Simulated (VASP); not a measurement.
# TiHg (P4/mmm) in VASP: a series of runs

The runs below take TiHg through single point, with r2SCAN.

Everything below comes from runs of VASP 6.6.1. Logs are shortened: lines on timing, memory, paths and dates and some standing lists are left out, and cuts for length are marked.

## 1. The cell of the first run

It takes space group P4/mmm (No. 123, tetragonal). Conventional cell: a = 2.768 Å, b = 2.768 Å, c = 3.879 Å, α = 90.00°, β = 90.00°, γ = 90.00°. Ti (site symmetry 4/mmm) has 8 Hg at 2.76 Å and 4 Ti at 2.77 Å within 3.6 Å. Within 3.6 Å of Hg (site symmetry 4/mmm) lie 8 Ti at 2.76 Å and 4 Hg at 2.77 Å.

## 2. Single point, r2SCAN (strain -0.080 along x and y, -0.040 along z)

POSCAR reads:

```
TiHg
1.0
    2.7682800000      0.0000000000      0.0000000000
    0.0000000000      2.7682800000      0.0000000000
    0.0000000000      0.0000000000      3.8793600000
Ti Hg
1 1
Direct
    0.5000000000      0.5000000000      0.5000000000
    0.0000000000      0.0000000000      0.0000000000
```

INCAR.step1 reads:

```
SYSTEM = TiHg
PREC = Accurate ; ENCUT = 520
ISMEAR = 0 ; SIGMA = 0.15
LREAL = .False. ; LASPH = .True.
NELM = 80 ; NBANDS = 19
GGA = PE ; ALGO = Normal
EDIFF = 1E-4 ; LWAVE = .True.
LCHARG = .False.
```

INCAR.step2 reads:

```
SYSTEM = TiHg
PREC = Accurate ; ENCUT = 520
EDIFF = 1E-6 ; ISMEAR = 0
SIGMA = 0.15 ; LREAL = .False.
LASPH = .True. ; NELM = 80
ALGO = Normal ; ISIF = 2
LWAVE = .False. ; LCHARG = .False.
METAGGA = R2SCAN ; LMIXTAU = .True.
NBANDS = 19 ; ISTART = 1
```

KPOINTS reads:

```
Automatic mesh
0
Gamma
  16 16 12
  0 0 0
```

Potentials or basis: VASP PAW PBE potentials, release 64 (Ti_sv, Hg).

Run with:

```
> cat potpaw_PBE.64/Ti_sv/POTCAR potpaw_PBE.64/Hg/POTCAR > POTCAR
> cp INCAR.step1 INCAR
> mpirun -np 1 vasp_std > vasp.out
> cp INCAR.step2 INCAR
> mpirun -np 1 vasp_std > vasp.out
```

OUTCAR:

```text
SYSTEM = TiHg
   PREC = Accurate
   ENCUT = 520
   EDIFF = 1E-6
   ISMEAR = 0
   LREAL = .False.
   LASPH = .True.
   NELM = 80
   ISIF = 2
   METAGGA = R2SCAN
   ISTART = 1

 ion  position               nearest neighbor table
   1  0.500  0.500  0.500-   2 2.76   2 2.76   2 2.76   2 2.76   2 2.76   2 2.76   2 2.76   2 2.76

   2  0.000  0.000  0.000-   1 2.76   1 2.76   1 2.76   1 2.76   1 2.76   1 2.76   1 2.76   1 2.76

  LATTYP: Found a simple tetragonal cell.
 ALAT       =     2.7682800000
 C/A-ratio  =     1.4013611340

  Lattice vectors:

 A1 = (   2.7682800000,   0.0000000000,   0.0000000000)
 A2 = (   0.0000000000,   2.7682800000,   0.0000000000)
 A3 = (   0.0000000000,   0.0000000000,   3.8793600000)

Analysis of symmetry for initial positions (statically):
=====================================================================
 Subroutine PRICEL returns:
 Original cell was already a primitive cell.

 Routine SETGRP: Setting up the symmetry group for a
 simple tetragonal supercell.

 Subroutine GETGRP returns: Found 16 space group operations
 (whereof 16 operations were pure point group operations)
 out of a pool of 16 trial point group operations.

The static configuration has the point symmetry D_4h.

Analysis of symmetry for dynamics (positions and initial velocities):
=====================================================================
 Subroutine PRICEL returns:
 Original cell was already a primitive cell.

 Routine SETGRP: Setting up the symmetry group for a
 simple tetragonal supercell.

 Subroutine GETGRP returns: Found 16 space group operations
 (whereof 16 operations were pure point group operations)
 out of a pool of 16 trial point group operations.

The dynamic configuration has the point symmetry D_4h.

 Subroutine INISYM returns: Found 16 space group operations
 (whereof 16 operations are pure point group operations),
 and found     1 'primitive' translations

----------------------------------------------------------------------------------------

                                     Primitive cell

  volume of cell :      29.7290

  direct lattice vectors                    reciprocal lattice vectors
     2.768280000  0.000000000  0.000000000     0.361235135  0.000000000  0.000000000
     0.000000000  2.768280000  0.000000000     0.000000000  0.361235135  0.000000000
     0.000000000  0.000000000  3.879360000     0.000000000  0.000000000  0.257774478

  length of vectors
     2.768280000  2.768280000  3.879360000     0.361235135  0.361235135  0.257774478

[... 79 lines left out ...]
   NELM   =     80;   NELMIN=  2; NELMDL=  0     # of ELM steps
   EDIFF  = 0.1E-05   stopping-criterion for ELM
   LREAL  =      F    real-space projection
   EDIFFG = 0.1E-04   stopping-criterion for IOM
   NSW    =      0    number of steps for IOM
   IBRION =     -1    ionic relax: 0-MD 1-quasi-New 2-CG
   NFREE  =      0    steps in history (QN), initial steepest desc. (CG)
   ISIF   =      2    stress and relaxation
   ISYM   =      2    0-nonsym 1-usesym 2-fastsym
   POTIM  = 0.5000    time-step for ionic-motion
   TEBEG  =    0.0;   TEEND  =   0.0 temperature during run
   PSTRESS=    0.0 pullay stress
   NELECT =      24.0000    total number of electrons
   NUPDOWN=      -1.0000    fix difference up-down
   EMIN   =  10.00;   EMAX   =-10.00  energy-range for DOS
   EFERMI =   0.00;   METHOD = LEGACY
   ISMEAR =     0;   SIGMA  =   0.15  broadening in eV -4-tet -1-fermi 0-gaus
   EFERMI_NEDOS =   21; number of points for ismear=-14 and -15
   IALGO  =     38    algorithm
   IMIX   =      4    mixing-type and parameters
     AMIX     =   0.40;   BMIX     =  1.00
     AMIX_MAG =   1.60;   BMIX_MAG =  1.00
  volume/ion in A,a.u.               =      14.86       100.31
  Fermi-wavevector in a.u.,A,eV,Ry     =   1.524352  2.880607 31.615156  2.323648
  Thomas-Fermi vector in A             =   2.632670
   LORBIT       =      0    0 simple, 1 ext, 2 COOP (PROOUT), +10 PAW based schemes
   METAGGA = R2SCAN    functional components
   LHFCALC =     F    Hartree Fock is set to
   AEXX    =    0.0000 exact exchange contribution
   IVDW    =     0    specifies the selected vdW correction
   LEPSILON=     F    determine dielectric tensor
   LRPA    =     F    only Hartree local field effects (RPA)
 non-spin polarized calculation
 Gauss-broadening in eV      SIGMA  =   0.15
  energy-cutoff  :      520.00
  volume of cell :       29.73
 maximum number of plane-waves:       816
 NGX is ok and might be reduce to    24
   NGX = 11   NGY = 11   NGZ = 15

 number of electron      24.0000005 magnetization

 Free energy of the ion-electron system (eV)
  ---------------------------------------------------
  ext. energy  EPLUGINS =         0.00000000
  ---------------------------------------------------
  free energy    TOTEN  =       -61.63348337 eV

  energy without entropy =      -61.61336482  energy(sigma->0) =      -61.62342409

 E-fermi :   8.8176     XC(G=0): -14.0072

 val. band max:        8.8027088600   @ k =   0.3125   0.0625   0.1667
 cond. band min:       8.8224170322   @ k =   0.3125   0.0000   0.2500
 fundamental gap:      0.0197081723
 Fermi energy:         8.8176126024

 k-point     1 :       0.0000    0.0000    0.0000
  band No.  band energies     occupation
      1     -50.2195      2.00000
      2     -25.6940      2.00000
      3     -25.0727      2.00000
      4     -25.0727      2.00000
      5      -2.8716      2.00000
      6      -1.8636      2.00000
[... 505 lines left out ...]
      6      -0.7158      2.00000
[... 11 lines left out ...]
     18      19.8152      0.00000
     19      21.0350      0.00000

 [... further k-points ...]

------------------------ aborting loop because EDIFF is reached ----------------------------------------

  FORCE on cell =-STRESS in cart. coord.  units (eV):
  Direction    XX          YY          ZZ          XY          YZ          ZX
  --------------------------------------------------------------------------------------
  -------------------------------------------------------------------------------------
  Total        8.0342849      8.0342849      7.9493511      0.0000000     -0.0000000      0.0000000
  in kB      432.9898296    432.9898296    428.4125118      0.0000000     -0.0000000      0.0000000
  external PRESSURE =     431.4640570 kB  Pullay stress =       0.0000000 kB

 VOLUME and BASIS-vectors are now :
 -----------------------------------------------------------------------------
  energy-cutoff  :      520.00
  volume of cell :       29.73
      direct lattice vectors                 reciprocal lattice vectors
     2.768280000  0.000000000  0.000000000     0.361235135  0.000000000  0.000000000
     0.000000000  2.768280000  0.000000000     0.000000000  0.361235135  0.000000000
     0.000000000  0.000000000  3.879360000     0.000000000  0.000000000  0.257774478

 POSITION                                       TOTAL-FORCE (eV/Angst)
 -----------------------------------------------------------------------------------
      1.38414      1.38414      1.93968         0.000000      0.000000      0.000000
      0.00000      0.00000      0.00000         0.000000      0.000000      0.000000
 -----------------------------------------------------------------------------------
    total drift:                                0.000000      0.000000     -0.000000

  FREE ENERGIE OF THE ION-ELECTRON SYSTEM (eV)
  ---------------------------------------------------
  free  energy   TOTEN  =       -61.6334833662 eV

  energy  without entropy=      -61.6133648155  energy(sigma->0) =      -61.62342409
```

OUTCAR.step1:

```text
SYSTEM = TiHg
   PREC = Accurate
   ENCUT = 520
   ISMEAR = 0
   LREAL = .False.
   LASPH = .True.
[... 752 lines left out ...]
      1.38414      1.38414      1.93968         0.000000      0.000000      0.000000
      0.00000      0.00000      0.00000         0.000000      0.000000      0.000000
 -----------------------------------------------------------------------------------
    total drift:                                0.000000      0.000000     -0.000000

  FREE ENERGIE OF THE ION-ELECTRON SYSTEM (eV)
  ---------------------------------------------------
  free  energy   TOTEN  =        -7.1637037492 eV

  energy  without entropy=       -7.1418900325  energy(sigma->0) =       -7.15279689
```

OSZICAR.step1:

```text
N       E                     dE             d eps       ncg     rms          rms(c)
DAV:   1     0.240251505401E+03    0.24025E+03   -0.13155E+04 12138   0.153E+03
DAV:   2     0.755545086609E+01   -0.23270E+03   -0.22638E+03 12070   0.410E+02
DAV:   3    -0.771460603584E+01   -0.15270E+02   -0.15073E+02 19625   0.988E+01
DAV:   4    -0.815432691707E+01   -0.43972E+00   -0.43689E+00 13848   0.135E+01
DAV:   5    -0.816221150748E+01   -0.78846E-02   -0.78830E-02 13861   0.168E+00    0.143E+01
DAV:   6    -0.726569787142E+01    0.89651E+00   -0.19096E+00 12982   0.162E+01    0.718E+00
DAV:   7    -0.717034402364E+01    0.95354E-01   -0.33342E-01 13861   0.529E+00    0.375E+00
DAV:   8    -0.716495518894E+01    0.53888E-02   -0.48298E-02 14481   0.233E+00    0.593E-01
DAV:   9    -0.716363974824E+01    0.13154E-02   -0.11063E-02 13325   0.117E+00    0.154E-01
DAV:  10    -0.716370374920E+01   -0.64001E-04   -0.54028E-04 13455   0.218E-01
   1 F= -.71637037E+01 E0= -.71527969E+01  d E =-.218137E-01
```

Wall time 3.2 min (1 thread of Intel Xeon 6975P-C (Granite Rapids), shared host); peak memory 0.3 GiB.

Results:

```
Free energy            : -61.6335 eV
Pressure               : 43.1 GPa
Band gap on the k mesh : zero (bands 12 and 13 overlap by 1.67 eV)
```

Stress tensor (GPa, compression positive):
```
43.30  0.00  0.00
 0.00 43.30  0.00
 0.00  0.00 42.84
```

Caveat: the cell differs from its parent crystal (strain -0.080 along x and y, -0.040 along z); the cell stands under pressure; the PAW data sets were made with another functional, which shifts forces and pressure a little; spin-orbit coupling is left out, which moves the levels of the heavy elements.

## 3. Single point, r2SCAN (strain -0.080 along x and y, +0.000 along z)

POSCAR, as its differences from that of step 2:

```diff
@@ -4,3 +4,3 @@
     0.0000000000      2.7682800000      0.0000000000
-    0.0000000000      0.0000000000      3.8793600000
+    0.0000000000      0.0000000000      4.0410000000
 Ti Hg
```

INCAR.step1 reads:

```
  ALGO = Normal
  EDIFF = 1E-4
  ENCUT = 520
  GGA = PE
  ISMEAR = 0
  LASPH = True
  LCHARG = False
  LREAL = False
  LWAVE = True
  NBANDS = 19
  NELM = 60
  PREC = Accurate
  SIGMA = 0.15
```

INCAR.step2 reads:

```
  ALGO = Normal
  EDIFF = 1E-6
  ENCUT = 520
  ISIF = 2
  ISMEAR = 0
  ISTART = 1
  LASPH = True
  LCHARG = True
  LELF = True
  LMIXTAU = True
  LREAL = False
  LVHAR = True
  LWAVE = False
  METAGGA = R2SCAN
  NBANDS = 19
  NELM = 60
  PREC = Accurate
  SIGMA = 0.15
```

KPOINTS reads:

```
k-points
0
Gamma
  16 16 12
```

Potentials or basis: VASP PAW PBE potentials, release 64 (Ti_sv, Hg).

Run with:

```
> cat potpaw_PBE.64/Ti_sv/POTCAR potpaw_PBE.64/Hg/POTCAR > POTCAR
> cp INCAR.step1 INCAR
> mpirun -np 1 vasp_std > vasp.out
> cp INCAR.step2 INCAR
> mpirun -np 1 vasp_std > vasp.out
```

Run time: 3.5 min. Hardware: 1 thread of Intel Xeon 6975P-C (Granite Rapids), shared host; peak memory 0.31 GiB.

It converged, with:

- Free energy: -61.9068 eV
- Pressure: 31.7 GPa
- Band gap on the k mesh: zero (bands 12 and 13 overlap by 1.61 eV)

Stress tensor (GPa, compression positive):
```
33.52  0.00  0.00
 0.00 33.52  0.00
 0.00  0.00 28.04
```

Levels at points of the mesh, in eV from the Fermi level:
```
           k point  band 9  band 10  band 11  band 12  band 13  band 14  band 15  band 16
(0.00, 0.00, 0.00)   -7.84    -7.09    -0.89    -0.59     0.23     2.70     2.70     3.68
(0.50, 0.00, 0.00)   -7.56    -4.48    -3.08    -1.86    -0.65     1.87     2.48     4.80
(0.50, 0.50, 0.00)   -6.01    -1.91     0.60     0.60     1.47     1.47     2.22     4.41
(0.00, 0.00, 0.50)   -7.70    -7.08    -5.67    -1.21     0.39     1.86     1.86     3.62
(0.50, 0.00, 0.50)   -7.69    -3.53    -2.46    -0.93    -0.47     2.34     2.62     2.77
(0.50, 0.50, 0.50)   -6.01    -2.80    -2.12    -2.12     1.99     2.97     4.41     6.53
```

Caveat: the cell differs from its parent crystal (strain -0.080 along x and y, +0.000 along z); the stress differs along the axes, from 28 to 34 GPa; the PAW data sets were made with another functional, which shifts forces and pressure a little; spin-orbit coupling is left out, which moves the levels of the heavy elements.

## 4. Single point, r2SCAN (strain -0.040 along x and y, -0.080 along z)

POSCAR reads:

```
TiHg
1.0
    2.8886400000      0.0000000000      0.0000000000
    0.0000000000      2.8886400000      0.0000000000
    0.0000000000      0.0000000000      3.7177200000
Ti Hg
1 1
Direct
    0.5000000000      0.5000000000      0.5000000000
    0.0000000000      0.0000000000      0.0000000000
```

INCAR.step1 reads:

```
SYSTEM = TiHg
PREC = Accurate
ENCUT = 520
ISMEAR = 0
SIGMA = 0.15
LREAL = .FALSE.
LASPH = .TRUE.
NELM = 60
NBANDS = 19
GGA = PE
ALGO = Normal
EDIFF = 1E-4
LWAVE = .TRUE.
LCHARG = .FALSE.
```

INCAR.step2 reads:

```
SYSTEM = TiHg
PREC = Accurate
ENCUT = 520
EDIFF = 1E-6
ISMEAR = 0
SIGMA = 0.15
LREAL = .FALSE.
LASPH = .TRUE.
NELM = 60
ALGO = Normal
ISIF = 2
LWAVE = .FALSE.
LCHARG = .FALSE.
METAGGA = R2SCAN
LMIXTAU = .TRUE.
NBANDS = 19
ISTART = 1
```

KPOINTS reads:

```
Automatic mesh
0
G
  16 16 12
  0 0 0
```

Run with:

```
> cat potpaw_PBE.64/Ti_sv/POTCAR potpaw_PBE.64/Hg/POTCAR > POTCAR
> cp INCAR.step1 INCAR
> mpirun -np 1 vasp_std > vasp.out
> cp INCAR.step2 INCAR
> mpirun -np 1 vasp_std > vasp.out
```

Run time: 3.4 min. Hardware: 1 thread of Intel Xeon 6975P-C (Granite Rapids), shared host; peak memory 0.3 GiB.

The run converged. Its results:

```
Free energy            : -61.9034 eV
Pressure               : 32.0 GPa
Band gap on the k mesh : zero (bands 12 and 13 overlap by 1.51 eV)
```

Stress tensor (GPa, compression positive):
```
30.23  0.00  0.00
 0.00 30.23  0.00
 0.00  0.00 35.53
```

Levels at points of the mesh, in eV from the Fermi level:
```csv
k point,band 9,band 10,band 11,band 12,band 13,band 14,band 15,band 16
"(0.00, 0.00, 0.00)",-7.95,-7.34,-0.57,-0.01,2.07,2.57,2.57,3.27
"(0.50, 0.00, 0.00)",-7.68,-4.65,-3.81,-1.22,-0.63,1.47,2.18,4.45
"(0.50, 0.50, 0.00)",-6.38,-2.41,-0.05,-0.05,1.80,1.80,1.87,3.88
"(0.00, 0.00, 0.50)",-7.30,-7.02,-5.43,-1.09,1.33,1.37,1.37,3.14
"(0.50, 0.00, 0.50)",-7.67,-4.02,-2.16,-1.07,-0.15,2.32,2.57,2.72
"(0.50, 0.50, 0.50)",-6.37,-2.72,-2.39,-2.39,1.97,2.29,3.89,7.15
```

Caveat: the cell differs from its parent crystal (strain -0.040 along x and y, -0.080 along z); the stress differs along the axes, from 30 to 36 GPa; the PAW data sets were made with another functional, which shifts forces and pressure a little; spin-orbit coupling is left out, which moves the levels of the heavy elements.

## 5. Summary

```csv
cell,gap on the mesh (eV),pressure (GPa)
"a = 2.768, b = 2.768, c = 3.879 Å, 2 atoms",none,43.1
"a = 2.768, b = 2.768, c = 4.041 Å, 2 atoms",none,31.7
"a = 2.889, b = 2.889, c = 3.718 Å, 2 atoms",none,32.0
```

Alike in all rows: task single point; level r2SCAN; potentials or basis VASP PAW PBE potentials, release 64 (Ti_sv, Hg); no spin polarisation; k mesh 16 × 16 × 12; cutoff (eV) 520; smearing gaussian 0.15 eV.

Caveats: the PAW data sets were made with another functional, which shifts forces and pressure a little; spin-orbit coupling is left out, which moves the levels of the heavy elements; the cell stands under pressure (at least some runs); the stress differs along the axes, from 28 to 34 GPa (at least some runs); the stress differs along the axes, from 30 to 36 GPa (at least some runs).

Absolute energies hang on the potentials; compare differences alone.
